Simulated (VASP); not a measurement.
## TbBe with revPBE + D3: from relaxation to properties

Wanted: the relaxed cell of TbBe and its properties. The steps: rough relaxation of the start cell, relaxing cell and atoms (revPBE + D3), second relaxation, density, ELF and potential (revPBE + D3), bands along the symmetry lines (revPBE + D3), total and projected DOS (revPBE + D3), volume scan with revPBE + D3 and fit for revPBE + D3. The cell is invented: it takes the structure of COD entry 1539648, TbZn (space group 221 there), with some of its atoms replaced by other elements, volume scaled by an estimate. It may not be a known or stable phase. The atoms of the start are displaced at random from the sites of a Pm-3m cell.

Method: revPBE with D3, spin-polarised from a ferromagnetic start (one magnetic atom a cell); plane waves and PAW (Tb, Be), in the first sound run; inputs show where later runs differ, in VASP 6.6.1.

## 1. The starting structure

Before any relaxation, the start is as follows. It takes space group Cm (No. 8, monoclinic). That holds within 0.01 Å; VASP, at its tighter tolerance, finds 1 operation. Conventional cell: a = 4.802 Å, b = 4.802 Å, c = 3.396 Å, α = 90.00°, β = 90.00°, γ = 90.00°. Nearest to Tb lie 8 Be at 2.92 to 2.96 Å. Nearest to Be lie 8 Tb at 2.92 to 2.96 Å. It derives from TbZn. it takes the structure of COD entry 1539648, TbZn (space group 221 there), with some of its atoms replaced by other elements, volume scaled by an estimate. Farther neighbours are not listed. That group holds within 0.01 Å; judged at 0.001 Å it is P1 (No. 1).

## 2. Rough relaxation of the start cell

The start is only an estimate, so a cheap relaxation brings it near a minimum before any careful run. revPBE by itself binds more weakly than PBE and expands cells; dispersion terms fitted to it are the larger for that. A dispersion term adds the long-range attraction that semilocal functionals lack. D3 makes the C6 coefficients depend on coordination; zero damping switches the term off at short range.

INCAR

```
SYSTEM = TbBe
PREC = Normal
ENCUT = 450
EDIFF = 1E-05
NELM = 60
ISMEAR = -1
SIGMA = 0.05
LREAL = .FALSE.
ALGO = Fast
GGA = RE
IVDW = 11
NBANDS = 17
ISPIN = 2
MAGMOM = 6 0
LMAXMIX = 6
LORBIT = 11
LWAVE = .FALSE.
LCHARG = .FALSE.
IBRION = 2
NSW = 40
ISIF = 3
EDIFFG = -0.04
```

POSCAR

```
TbBe
1.0
    3.3957370000      0.0000000000      0.0000000000
    0.0000000000      3.3957370000      0.0000000000
    0.0000000000      0.0000000000      3.3957370000
Tb Be
1 1
Direct
    0.0033860000     -0.0005930000     -0.0067590000
    0.5065040000      0.5035690000      0.4947020000
```

KPOINTS

```
Automatic mesh
0
Gamma
5 5 5
0 0 0
```

The projector-augmented-wave data sets are Tb and Be (PBE family, release 64).

Launch:

```
$ mpirun -np 1 vasp_std
```

The log of the run:

```text
[banner, memory and clock lines left out]
running    1 mpi-ranks, on    1 nodes
[...]
|                                                                             |
|               ----> ADVICE to this user running VASP <----                  |
|                                                                             |
|     You enforced a specific xc type in the INCAR file but a different       |
|     [... a line on the potential file left out ...]
|     I HOPE YOU KNOW WHAT YOU ARE DOING!                                     |
|                                                                             |

 LDA part: xc-table for (Slater+PW92), standard interpolation
 POSCAR, INCAR and KPOINTS ok, starting setup
[...]
entering main loop
       N       E                     dE             d eps       ncg     rms          rms(c)
DAV:   1     0.104345368432E+03    0.10435E+03   -0.71876E+03  5172   0.505E+03
DAV:   2     0.299858883839E+01   -0.10135E+03   -0.92219E+02  5430   0.313E+02
DAV:   3    -0.112939186641E+02   -0.14293E+02   -0.13834E+02  6223   0.111E+02
DAV:   4    -0.128769187892E+02   -0.15830E+01   -0.15731E+01  8444   0.282E+01
[...]
RMM:  49    -0.125634916739E+02    0.28536E-03    0.13285E-03  3035   0.237E-01    0.719E-01
RMM:  50    -0.125631831629E+02    0.30851E-03    0.13249E-03  3024   0.241E-01    0.859E-01
RMM:  51    -0.125628419936E+02    0.34117E-03    0.14966E-03  3023   0.255E-01    0.959E-01
WARNING in EDDRMM: call to ZHEGV failed, returncode =   6  3     12
RMM:  52    -0.125624751791E+02    0.36681E-03    0.14399E-03  2994   0.258E-01    0.110E+00
RMM:  53    -0.125620666011E+02    0.40858E-03    0.16083E-03  2995   0.264E-01    0.127E+00
RMM:  54    -0.125616419135E+02    0.42469E-03    0.14602E-03  2895   0.270E-01    0.144E+00
RMM:  55    -0.125611725101E+02    0.46940E-03    0.16165E-03  2886   0.279E-01    0.163E+00
RMM:  56    -0.125606929577E+02    0.47955E-03    0.13873E-03  2970   0.293E-01    0.176E+00
RMM:  57    -0.125601601064E+02    0.53285E-03    0.15507E-03  2955   0.299E-01    0.198E+00
RMM:  58    -0.125596204803E+02    0.53963E-03    0.12124E-03  2908   0.307E-01    0.221E+00
RMM:  59    -0.125590274569E+02    0.59302E-03    0.13693E-03  2838   0.317E-01    0.245E+00
RMM:  60    -0.125584316593E+02    0.59580E-03    0.94984E-04  2715   0.326E-01
|                                                                             |
|           W    W    AA    RRRRR   N    N  II  N    N   GGGG   !!!           |
|           W    W   A  A   R    R  NN   N  II  NN   N  G    G  !!!           |
|           W    W  A    A  R    R  N N  N  II  N N  N  G       !!!           |
|           W WW W  AAAAAA  RRRRR   N  N N  II  N  N N  G  GGG   !            |
|           WW  WW  A    A  R   R   N   NN  II  N   NN  G    G                |
|           W    W  A    A  R    R  N    N  II  N    N   GGGG   !!!           |
|                                                                             |
|     The electronic self-consistency was not achieved in the given           |
|     number of steps (NELM). The forces and other quantities evaluated       |
|     might not be reliable so examine the results carefully. If you find     |
|     spurious results, we suggest increasing NELM, if you were close to      |
|     convergence or switching to a different ALGO or adjusting the           |
|     density mixing parameters otherwise.                                    |
|                                                                             |

   1 F= -.13504876E+02 E0= -.13473541E+02  d E =-.135049E+02  mag=     6.3251
[...]
|     The electronic self-consistency was not achieved in the given           |
[... from here on, the cycles between the ionic steps are left out ...]
   2 F= -.13441442E+02 E0= -.13410657E+02  d E =0.634336E-01  mag=     6.3124
[...]
|     The electronic self-consistency was not achieved in the given           |
   3 F= -.13405643E+02 E0= -.13375536E+02  d E =0.992328E-01  mag=     6.3173
   4 F= -.13401193E+02 E0= -.13371110E+02  d E =0.103683E+00  mag=     6.3168
   5 F= -.13378927E+02 E0= -.13348865E+02  d E =0.125948E+00  mag=     6.3169
[...]
WARNING in EDDRMM: call to ZHEGV failed, returncode =   8  4      6
[...]
WARNING in EDDRMM: call to ZHEGV failed, returncode =   6  3      5
   6 F= -.13138400E+02 E0= -.13107999E+02  d E =0.240527E+00  mag=     6.3191
   7 F= -.13386404E+02 E0= -.13356510E+02  d E =-.747619E-02  mag=     6.3172
   8 F= -.13360800E+02 E0= -.13330904E+02  d E =0.181277E-01  mag=     6.3163
   9 F= -.13291337E+02 E0= -.13261509E+02  d E =0.875906E-01  mag=     6.3158
  10 F= -.13303068E+02 E0= -.13273321E+02  d E =0.758589E-01  mag=     6.3156
  11 F= -.13218143E+02 E0= -.13187932E+02  d E =0.160785E+00  mag=     6.3161
  12 F= -.13413841E+02 E0= -.13384211E+02  d E =-.349137E-01  mag=     6.3162
  13 F= -.13174287E+02 E0= -.13143199E+02  d E =0.239554E+00  mag=     6.3127
[...]
WARNING in EDDRMM: call to ZHEGV failed, returncode =   6  3      6
  14 F= -.13333994E+02 E0= -.13303853E+02  d E =0.798469E-01  mag=     6.3156
  15 F= -.13418658E+02 E0= -.13388996E+02  d E =-.481675E-02  mag=     6.3162
  16 F= -.13431905E+02 E0= -.13402305E+02  d E =-.180644E-01  mag=     6.3160
  17 F= -.13316186E+02 E0= -.13286244E+02  d E =0.976546E-01  mag=     6.3161
  18 F= -.13326377E+02 E0= -.13295628E+02  d E =0.874636E-01  mag=     6.3144
  19 F= -.13350477E+02 E0= -.13320278E+02  d E =0.633644E-01  mag=     6.3124
  20 F= -.13348361E+02 E0= -.13318717E+02  d E =0.211597E-02  mag=     6.3162
  21 F= -.13372760E+02 E0= -.13343045E+02  d E =-.222834E-01  mag=     6.3157
  22 F= -.13395556E+02 E0= -.13365891E+02  d E =-.450794E-01  mag=     6.3161
[...]
hard stop encountered!  aborting job ...
[...]
soft stop encountered!  aborting job ...
  23 F= -.13527373E+02 E0= -.13497753E+02  d E =-.592388E-01  mag=     6.3131
 deleting file STOPCAR
```

Elapsed: 17 min, on 1 MPI rank of Intel Xeon 6975P-C (Granite Rapids), shared host; peak memory 0.28 GiB.

The logs omit lines about the potential files and the build; timing stands in the text.

The run was stopped at its time limit, by a STOPCAR file.

By then 22 ionic steps had been finished.

The next step goes on from the cell that it reached.

(Continued in part 2 of 8.)

[Lines on the potential files, build, host, timing and source positions are cut from VASP's logs without a mark.]

[Logs are printed without paths, hosts, clocks, repeated set-up lines and the standing remarks that a program may print on its own settings, such as how far it seeks lower states.]

[Hosts, paths, dates, database ids (printed as entryN), source tags and the programs' standing remarks are cut or masked in the printed files.]

[A measured line is paired with the nearest computed mode of its activity, which favours agreement.]

[In band tables of VASP the shares of atoms and orbitals are scaled to a sum of 1 inside the atoms' spheres.]
